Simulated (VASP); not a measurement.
# TlPd3 (I4/mmm) in VASP: further runs

Runs on TlPd3. Level: PBEsol. Tasks: single point.

Program: VASP 6.6.1. These are calculated values, not measurements. Logs are shortened: lines on timing, memory, paths and dates and some standing lists are left out, and cuts for length are marked.

## Step 1: The cell of the first run

Symmetry: I4/mmm, No. 139, tetragonal system. The conventional cell has a = 4.130 Å, b = 4.130 Å, c = 7.550 Å, α = 90.00°, β = 90.00°, γ = 90.00°. Within 3.8 Å of Tl (site symmetry 4/mmm) lie 14 Pd at 2.80 to 3.77 Å. Within 3.8 Å of Pd (site symmetry -4m2) lie 4 Tl at 2.80 Å and 10 Pd at 2.80 to 3.77 Å. Within 3.8 Å of Pd (site symmetry 4/mmm) lie 8 Pd at 2.80 Å and 6 Tl at 2.92 to 3.77 Å.

## Step 2: Single point, PBEsol

The input, INCAR:

```
SYSTEM = TlPd3
ALGO     = Normal         ! electronic algorithm
EDIFF    = 1E-6           ! SCF threshold, eV
ENCUT    = 520            ! plane-wave cutoff, eV
GGA      = PS             ! functional
ISIF     = 2              ! what is computed and relaxed
ISMEAR   = 0              ! smearing method
LASPH    = .True.         ! aspherical terms in the spheres
LCHARG   = .True.         ! write CHGCAR
LELF     = .True.         ! ELF
LREAL    = .False.        ! projectors in reciprocal space
LVHAR    = .True.       
LWAVE    = .False.        ! write WAVECAR
NBANDS   = 30             ! bands
NELM     = 80             ! most SCF steps
PREC     = Accurate       ! precision mode
SIGMA    = 0.1            ! smearing width, eV
```

The input, KPOINTS:

```
k-points
0
Gamma
  14 14 14
  0 0 0
```

The input, POSCAR:

```
TlPd3
1.0
   -2.0649725397      2.0649725397      3.7748726243
    2.0649725397     -2.0649725397      3.7748726243
    2.0649725397      2.0649725397     -3.7748726243
Tl Pd
1 3
Direct
    0.0000000000      0.0000000000      0.0000000000
    0.7500000000      0.2500000000      0.5000000000
    0.2500000000      0.7500000000      0.5000000000
    0.5000000000      0.5000000000      0.0000000000
```

Potentials or basis: VASP PAW PBE potentials, release 64 (Tl_d, Pd).

Started as:

```
cat potpaw_PBE.64/Tl_d/POTCAR potpaw_PBE.64/Pd/POTCAR > POTCAR
mpirun -np 1 vasp_std > vasp.out
```

OUTCAR:

```text
SYSTEM = TlPd3
   EDIFF = 1E-6
   ENCUT = 520
   GGA = PS
   ISIF = 2
   ISMEAR = 0
   LASPH = .True.
   LREAL = .False.
   NELM = 80
   PREC = Accurate

 ion  position               nearest neighbor table
   1  0.000  0.000  0.000-   2 2.80   3 2.80   2 2.80   3 2.80   2 2.80   3 2.80   2 2.80   3 2.80
                             4 2.92   4 2.92   4 2.92   4 2.92   4 3.77   4 3.77
   2  0.750  0.250  0.500-   1 2.80   4 2.80   1 2.80   4 2.80   4 2.80   1 2.80   4 2.80   1 2.80
                             3 2.92   3 2.92   3 2.92   3 2.92
   3  0.250  0.750  0.500-   1 2.80   4 2.80   1 2.80   4 2.80   1 2.80   4 2.80   1 2.80   4 2.80
                             2 2.92   2 2.92   2 2.92   2 2.92
   4  0.500  0.500  0.000-   2 2.80   3 2.80   2 2.80   3 2.80   3 2.80   2 2.80   3 2.80   2 2.80
                             1 2.92   1 2.92   1 2.92   1 2.92   1 3.77   1 3.77

  LATTYP: Found a body centered tetragonal cell.
 ALAT       =     4.1299450794
 C/A-ratio  =     1.8280497933

  Lattice vectors:

 A1 = (  -2.0649725397,   2.0649725397,   3.7748726243)
 A2 = (   2.0649725397,  -2.0649725397,   3.7748726243)
 A3 = (   2.0649725397,   2.0649725397,  -3.7748726243)

Analysis of symmetry for initial positions (statically):
=====================================================================
 Subroutine PRICEL returns:
 Original cell was already a primitive cell.

 Routine SETGRP: Setting up the symmetry group for a
 body centered tetragonal supercell.

 Subroutine GETGRP returns: Found 16 space group operations
 (whereof 16 operations were pure point group operations)
 out of a pool of 16 trial point group operations.

The static configuration has the point symmetry D_4h.

Analysis of symmetry for dynamics (positions and initial velocities):
=====================================================================
 Subroutine PRICEL returns:
 Original cell was already a primitive cell.

 Routine SETGRP: Setting up the symmetry group for a
 body centered tetragonal supercell.

 Subroutine GETGRP returns: Found 16 space group operations
 (whereof 16 operations were pure point group operations)
 out of a pool of 16 trial point group operations.

The dynamic configuration has the point symmetry D_4h.

 Subroutine INISYM returns: Found 16 space group operations
 (whereof 16 operations are pure point group operations),
 and found     1 'primitive' translations

----------------------------------------------------------------------------------------

                                     Primitive cell

  volume of cell :      64.3859

  direct lattice vectors                    reciprocal lattice vectors
    -2.064972540  2.064972540  3.774872624     0.000000000  0.242133970  0.132454800
     2.064972540 -2.064972540  3.774872624     0.242133970  0.000000000  0.132454800
     2.064972540  2.064972540 -3.774872624     0.242133970  0.242133970  0.000000000

  length of vectors
     4.772618412  4.772618412  4.772618412     0.275994808  0.275994808  0.342429145

  position of ions in fractional coordinates (direct lattice)
     0.000000000  0.000000000  0.000000000
     0.750000000  0.250000000  0.500000000
     0.250000000  0.750000000  0.500000000
     0.500000000  0.500000000  0.000000000

  ion indices of the primitive-cell ions
   primitive index   ion index
                 1           1
                 2           2
                 3           3
                 4           4

----------------------------------------------------------------------------------------

 KPOINTS: k-points

Automatic generation of k-mesh.
 Grid dimensions read from file:
 generate k-points for:   14   14   14

 Generating k-lattice:

  Cartesian coordinates                     Fractional coordinates (reciprocal lattice)
     0.000000000  0.017295284  0.009461057     0.071428571  0.000000000  0.000000000
     0.017295284  0.000000000  0.009461057     0.000000000  0.071428571  0.000000000
     0.017295284  0.017295284  0.000000000     0.000000000  0.000000000  0.071428571

  Length of vectors
     0.019713915  0.019713915  0.024459225

  Shift w.r.t. Gamma in fractional coordinates (k-lattice)
     0.000000000  0.000000000  0.000000000

 Subroutine IBZKPT returns following result:
 ===========================================

 Found    244 irreducible k-points:

 Following reciprocal coordinates:
            Coordinates               Weight
  0.000000  0.000000  0.000000      1.000000
  0.071429  0.000000  0.000000      8.000000
  0.142857  0.000000  0.000000      8.000000
  0.214286  0.000000  0.000000      8.000000
  0.285714 -0.000000  0.000000      8.000000
  0.357143 -0.000000  0.000000      8.000000
[... 16 lines left out ...]
  0.214286  0.142857  0.000000     16.000000
  0.285714  0.142857  0.000000     16.000000
 [... further k-points ...]
   k-points           NKPTS =    244   k-points in BZ     NKDIM =    244   number of bands    NBANDS=     30
   number of dos      NEDOS =    301   number of ions     NIONS =      4
   total plane-waves  NPLWV =  46656
   dimension x,y,z NGX =    36 NGY =   36 NGZ =   36
   dimension x,y,z NGXF=    72 NGYF=   72 NGZF=   72
   ions per type =               1   3
   NGX,Y,Z   is equivalent  to a cutoff of  12.54, 12.54, 12.54 a.u.
   NGXF,Y,Z  is equivalent  to a cutoff of  25.08, 25.08, 25.08 a.u.
 SYSTEM =  TlPd3
   PREC   = accura    normal or accurate (medium, high low for compatibility)
   ISTART =      0    job   : 0-new  1-cont  2-samecut
   ICHARG =      2    charge: 1-file 2-atom 10-const
   ISPIN  =      1    spin polarized calculation?
   LNONCOLLINEAR =      F non collinear calculations
   LSORBIT =      F    spin-orbit coupling
   LASPH  =      T    aspherical Exc in radial PAW
   ENCUT  =  520.0 eV  38.22 Ry    6.18 a.u.   8.87  8.87  8.87*2*pi/ulx,y,z
   NELM   =     80;   NELMIN=  2; NELMDL= -5     # of ELM steps
   EDIFF  = 0.1E-05   stopping-criterion for ELM
   LREAL  =      F    real-space projection
   EDIFFG = 0.1E-04   stopping-criterion for IOM
   NSW    =      0    number of steps for IOM
   IBRION =     -1    ionic relax: 0-MD 1-quasi-New 2-CG
   NFREE  =      0    steps in history (QN), initial steepest desc. (CG)
   ISIF   =      2    stress and relaxation
   ISYM   =      2    0-nonsym 1-usesym 2-fastsym
   POTIM  = 0.5000    time-step for ionic-motion
   TEBEG  =    0.0;   TEEND  =   0.0 temperature during run
   PSTRESS=    0.0 pullay stress
   NELECT =      43.0000    total number of electrons
   NUPDOWN=      -1.0000    fix difference up-down
   EMIN   =  10.00;   EMAX   =-10.00  energy-range for DOS
   EFERMI =   0.00;   METHOD = LEGACY
   ISMEAR =     0;   SIGMA  =   0.10  broadening in eV -4-tet -1-fermi 0-gaus
   EFERMI_NEDOS =   21; number of points for ismear=-14 and -15
   IALGO  =     38    algorithm
   IMIX   =      4    mixing-type and parameters
     AMIX     =   0.40;   BMIX     =  1.00
     AMIX_MAG =   1.60;   BMIX_MAG =  1.00
  volume/ion in A,a.u.               =      16.10       108.62
  Fermi-wavevector in a.u.,A,eV,Ry     =   1.430982  2.704163 27.860761  2.047708
  Thomas-Fermi vector in A             =   2.550768
   LORBIT       =      0    0 simple, 1 ext, 2 COOP (PROOUT), +10 PAW based schemes
   GGA     = PS    functional components
   LHFCALC =     F    Hartree Fock is set to
   AEXX    =    0.0000 exact exchange contribution
   IVDW    =     0    specifies the selected vdW correction
   LEPSILON=     F    determine dielectric tensor
   LRPA    =     F    only Hartree local field effects (RPA)
 non-spin polarized calculation
 Gauss-broadening in eV      SIGMA  =   0.10
  energy-cutoff  :      520.00
  volume of cell :       64.39
 maximum number of plane-waves:      1774
   NGX = 17   NGY = 17   NGZ = 17

 number of electron      43.0000006 magnetization

 Free energy of the ion-electron system (eV)
  ---------------------------------------------------
  ext. energy  EPLUGINS =         0.00000000
  ---------------------------------------------------
  free energy    TOTEN  =       -21.42047817 eV

  energy without entropy =      -21.41261622  energy(sigma->0) =      -21.41654720

 E-fermi :   9.7902     XC(G=0): -13.0139

 val. band max:        9.7851725175   @ k =  -0.2857   0.4286   0.2857
 cond. band min:       9.7902332461   @ k =   0.4286   0.2857   0.1429
 fundamental gap:      0.0050607286
 Fermi energy:         9.7901919921

 k-point     1 :       0.0000    0.0000    0.0000
  band No.  band energies     occupation
      1      -1.5885      2.00000
      2      -1.5588      2.00000
      3      -1.5418      2.00000
      4      -1.5301      2.00000
      5      -1.5301      2.00000
      6       0.2637      2.00000
[... 22 lines left out ...]
     29      18.2478      0.00000
     30      18.7653      0.00000

 k-point     2 :       0.0714    0.0000    0.0000
  band No.  band energies     occupation
      1      -1.5845      2.00000
      2      -1.5519      2.00000
      3      -1.5377      2.00000
      4      -1.5322      2.00000
      5      -1.5309      2.00000
      6       0.3261      2.00000
[... 22 lines left out ...]
     29      18.5308      0.00000
     30      19.2822      0.00000

 k-point     3 :       0.1429    0.0000    0.0000
  band No.  band energies     occupation
      1      -1.5778      2.00000
      2      -1.5383      2.00000
      3      -1.5336      2.00000
      4      -1.5284      2.00000
      5      -1.5259      2.00000
      6       0.5108      2.00000
[... 22 lines left out ...]
     29      18.8079      0.00000
     30      19.4845      0.00000

 k-point     4 :       0.2143    0.0000    0.0000
  band No.  band energies     occupation
      1      -1.5758      2.00000
      2      -1.5415      2.00000
      3      -1.5369      2.00000
      4      -1.5091      2.00000
      5      -1.4925      2.00000
      6       0.8082      2.00000
[... 616 lines left out ...]
     29      19.2525      0.00000
     30      20.6043      0.00000

 k-point    23 :       0.2143    0.1429    0.0000
  band No.  band energies     occupation
      1      -1.5820      2.00000
      2      -1.5453      2.00000
      3      -1.5318      2.00000
      4      -1.5156      2.00000
      5      -1.4728      2.00000
      6       1.1661      2.00000
[... 22 lines left out ...]
     29      20.0548      0.00000
     30      20.9661      0.00000

 k-point    24 :       0.2857    0.1429    0.0000
  band No.  band energies     occupation
      1      -1.5869      2.00000
      2      -1.5527      2.00000
      3      -1.5245      2.00000
      4      -1.4994      2.00000
      5      -1.4421      2.00000
      6       1.5413      2.00000
[... 22 lines left out ...]
     29      21.0097      0.00000
     30      21.3551      0.00000

 [... further k-points ...]

------------------------ aborting loop because EDIFF is reached ----------------------------------------

  FORCE on cell =-STRESS in cart. coord.  units (eV):
  Direction    XX          YY          ZZ          XY          YZ          ZX
  --------------------------------------------------------------------------------------
  -------------------------------------------------------------------------------------
  Total       -0.0005200     -0.0005200     -0.0054585      0.0000000     -0.0000000      0.0000000
  in kB       -0.0129394     -0.0129394     -0.1358280      0.0000000     -0.0000000      0.0000000
  external PRESSURE =      -0.0539023 kB  Pullay stress =       0.0000000 kB

 VOLUME and BASIS-vectors are now :
 -----------------------------------------------------------------------------
  energy-cutoff  :      520.00
  volume of cell :       64.39
      direct lattice vectors                 reciprocal lattice vectors
    -2.064972540  2.064972540  3.774872624     0.000000000  0.242133970  0.132454800
     2.064972540 -2.064972540  3.774872624     0.242133970  0.000000000  0.132454800
     2.064972540  2.064972540 -3.774872624     0.242133970  0.242133970  0.000000000

 POSITION                                       TOTAL-FORCE (eV/Angst)
 -----------------------------------------------------------------------------------
      0.00000      0.00000      0.00000        -0.000000      0.000000      0.000000
     -0.00000      2.06497      1.88744        -0.000000      0.000000      0.000000
      2.06497     -0.00000      1.88744         0.000000     -0.000000     -0.000000
      0.00000      0.00000      3.77487        -0.000000      0.000000      0.000000
 -----------------------------------------------------------------------------------
    total drift:                               -0.000000      0.000000      0.000000

  FREE ENERGIE OF THE ION-ELECTRON SYSTEM (eV)
  ---------------------------------------------------
  free  energy   TOTEN  =       -21.4204781726 eV

  energy  without entropy=      -21.4126162187  energy(sigma->0) =      -21.41654720
```

Run time: 6.7 min. Hardware: 1 thread of Intel Xeon Platinum 8375C at 2.90GHz (Ice Lake), shared host; peak memory 0.52 GiB.

What came out:

```
Free energy            : -21.4205 eV
Pressure               : 0.0 GPa
Band gap on the k mesh : zero (an odd number of electrons rules out a gap without spin polarisation)
```

Levels at points of the mesh, in eV from the Fermi level:
| k point | band 17 | band 18 | band 19 | band 20 | band 21 | band 22 | band 23 | band 24 | band 25 | band 26 |
| --- | --- | --- | --- | --- | --- | --- | --- | --- | --- | --- |
| (0.00, 0.00, 0.00) | -1.05 | -0.86 | -0.76 | -0.76 | -0.24 | 2.35 | 3.63 | 5.77 | 5.77 | 7.12 |
| (0.50, 0.00, 0.00) | -1.56 | -1.48 | -1.46 | -1.41 | -0.51 | -0.17 | 2.79 | 3.82 | 6.39 | 6.64 |
| (0.50, 0.50, 0.00) | -1.61 | -1.11 | -0.87 | -0.64 | -0.56 | -0.55 | -0.42 | 0.94 | 3.50 | 5.34 |
| (0.50, 0.50, 0.50) | -1.08 | -1.00 | -0.48 | -0.29 | -0.29 | -0.25 | 0.69 | 0.69 | 5.51 | 7.67 |

Caveat: the PAW data sets were made with another functional, which shifts forces and pressure a little; spin-orbit coupling is left out, which moves the levels of the heavy elements.

## Step 3: Single point, PBEsol

The input, INCAR:

```
  ALGO = Fast
  EDIFF = 1E-7
  ENCUT = 520
  GGA = PS
  ISIF = 2
  ISMEAR = 0
  LASPH = T
  LCHARG = F
  LREAL = F
  LWAVE = F
  NBANDS = 53
  NELM = 60
  PREC = Accurate
  SIGMA = 0.1
```

The input, KPOINTS:

```
k-points
0
Gamma
  10 10 6
```

The input, POSCAR:

```
TlPd3
1.0
    4.1299450874      0.0000000000      0.0000000000
    0.0000000000      4.1299450874      0.0000000000
    0.0000000000      0.0000000000      7.5497452155
Tl Pd
2 6
Direct
    0.0000000000      0.0000000000      0.0000000000
    0.5000000000      0.5000000000      0.5000000000
    0.0000000000      0.5000000000      0.2500000000
    0.5000000000      0.0000000000      0.2500000000
    0.5000000000      0.5000000000      0.0000000000
    0.5000000000      0.0000000000      0.7500000000
    0.0000000000      0.5000000000      0.7500000000
    0.0000000000      0.0000000000      0.5000000000
```

Potentials or basis: VASP PAW PBE potentials, release 64 (Tl_d, Pd).

Started as:

```
cat potpaw_PBE.64/Tl_d/POTCAR potpaw_PBE.64/Pd/POTCAR > POTCAR
mpirun -np 1 vasp_std > vasp.out
```

It took 14 min on 1 thread of Oxide Virtual Turin-like, shared host; peak memory 0.51 GiB.

The run converged. Its results:

- Free energy: -42.8427 eV
- Pressure: 0.0 GPa
- Band gap on the k mesh: zero (bands 43 and 44 overlap by 1.96 eV)

Stress tensor (GPa, compression positive):
```
 0.11  0.00  0.00
 0.00  0.11  0.00
 0.00  0.00 -0.19
```

Levels at points of the mesh, in eV from the Fermi level:
| k point | band 40 | band 41 | band 42 | band 43 | band 44 | band 45 | band 46 | band 47 |
| --- | --- | --- | --- | --- | --- | --- | --- | --- |
| (0.00, 0.00, 0.00) | -0.30 | -0.30 | -0.26 | -0.25 | 0.68 | 0.68 | 2.34 | 3.62 |
| (0.50, 0.00, 0.00) | -1.27 | -0.38 | -0.38 | 0.63 | 0.63 | 0.93 | 0.93 | 5.48 |
| (0.50, 0.50, 0.00) | -0.65 | -0.57 | -0.57 | -0.56 | -0.56 | -0.43 | -0.43 | 0.93 |
| (0.00, 0.00, 0.50) | -0.71 | -0.39 | -0.39 | -0.25 | -0.25 | 3.14 | 3.14 | 3.14 |
| (0.50, 0.00, 0.50) | -1.42 | -0.52 | -0.52 | -0.19 | -0.19 | 2.78 | 2.78 | 3.81 |
| (0.50, 0.50, 0.50) | -0.67 | -0.65 | -0.65 | -0.56 | -0.56 | 0.60 | 0.60 | 0.60 |

Caveat: the PAW data sets were made with another functional, which shifts forces and pressure a little; spin-orbit coupling is left out, which moves the levels of the heavy elements.

## Step 4: Single point, PBEsol (equal strain along all axes, cell held: +1.0 %)

The input, INCAR:

```
SYSTEM = TlPd3
  PREC = Accurate
  ENCUT = 520
  EDIFF = 1E-7
  ISMEAR = 0
  SIGMA = 0.1
  LREAL = .False.
  LASPH = .True.
  NELM = 100
  ALGO = Fast
  ISIF = 2
  LWAVE = .False.
  LCHARG = .False.
  GGA = PS
  NBANDS = 53
```

The input, KPOINTS:

```
Automatic mesh
0
Gamma
  10 10 6
  0 0 0
```

Changes to POSCAR since step 3:

```diff
@@ -2,5 +2,5 @@
 1.0
-    4.1299450874      0.0000000000      0.0000000000
-    0.0000000000      4.1299450874      0.0000000000
-    0.0000000000      0.0000000000      7.5497452155
+    4.1712445382      0.0000000000      0.0000000000
+    0.0000000000      4.1712445382      0.0000000000
+    0.0000000000      0.0000000000      7.6252426677
 Tl Pd
```

Started as:

```
cat potpaw_PBE.64/Tl_d/POTCAR potpaw_PBE.64/Pd/POTCAR > POTCAR
mpirun -np 1 vasp_std > vasp.out
```

Wall time 15 min (1 thread of Oxide Virtual Turin-like, shared host); peak memory 0.52 GiB.

It converged, with:

```
Free energy            : -42.7883 eV
Pressure               : -4.6 GPa
Band gap on the k mesh : zero (bands 43 and 44 overlap by 1.88 eV)
```

Stress tensor (GPa, compression positive):
```
-4.43  0.00  0.00
 0.00 -4.43  0.00
 0.00  0.00 -4.80
```

Levels at points of the mesh, in eV from the Fermi level:
| k point | band 41 | band 42 | band 43 | band 44 | band 45 | band 46 |
| --- | --- | --- | --- | --- | --- | --- |
| (0.00, 0.00, 0.00) | -0.30 | -0.26 | -0.25 | 0.73 | 0.73 | 2.34 |
| (0.50, 0.00, 0.00) | -0.38 | -0.38 | 0.59 | 0.59 | 0.90 | 0.90 |
| (0.50, 0.50, 0.00) | -0.55 | -0.55 | -0.55 | -0.55 | -0.34 | -0.34 |
| (0.00, 0.00, 0.50) | -0.36 | -0.36 | -0.25 | -0.25 | 3.08 | 3.08 |
| (0.50, 0.00, 0.50) | -0.50 | -0.50 | -0.18 | -0.18 | 2.68 | 2.68 |
| (0.50, 0.50, 0.50) | -0.62 | -0.62 | -0.53 | -0.53 | 0.58 | 0.58 |

Caveat: the cell differs from its parent crystal (equal strain along all axes, cell held: +1.0 %); the cell stands under tension; the PAW data sets were made with another functional, which shifts forces and pressure a little; spin-orbit coupling is left out, which moves the levels of the heavy elements.

## Step 5: The runs side by side

| cell | k mesh | gap on the mesh (eV) | pressure (GPa) |
| --- | --- | --- | --- |
| a = 4.773 Å, angles 128.7, 128.7, 75.5°, 4 atoms, atomic positions A | 14 × 14 × 14 | none | 0.0 |
| a = 4.130, b = 4.130, c = 7.550 Å, 8 atoms, atomic positions B | 10 × 10 × 6 | none | 0.0 |
| a = 4.171, b = 4.171, c = 7.625 Å, 8 atoms, atomic positions B | 10 × 10 × 6 | none | -4.6 |

Alike in all rows: task single point; level PBEsol; potentials or basis VASP PAW PBE potentials, release 64 (Tl_d, Pd); no spin polarisation; cutoff (eV) 520; smearing gaussian 0.1 eV.

Caveats: the PAW data sets were made with another functional, which shifts forces and pressure a little; spin-orbit coupling is left out, which moves the levels of the heavy elements; the cell stands under tension (at least some runs).

Absolute energies hang on the potentials; compare differences alone.
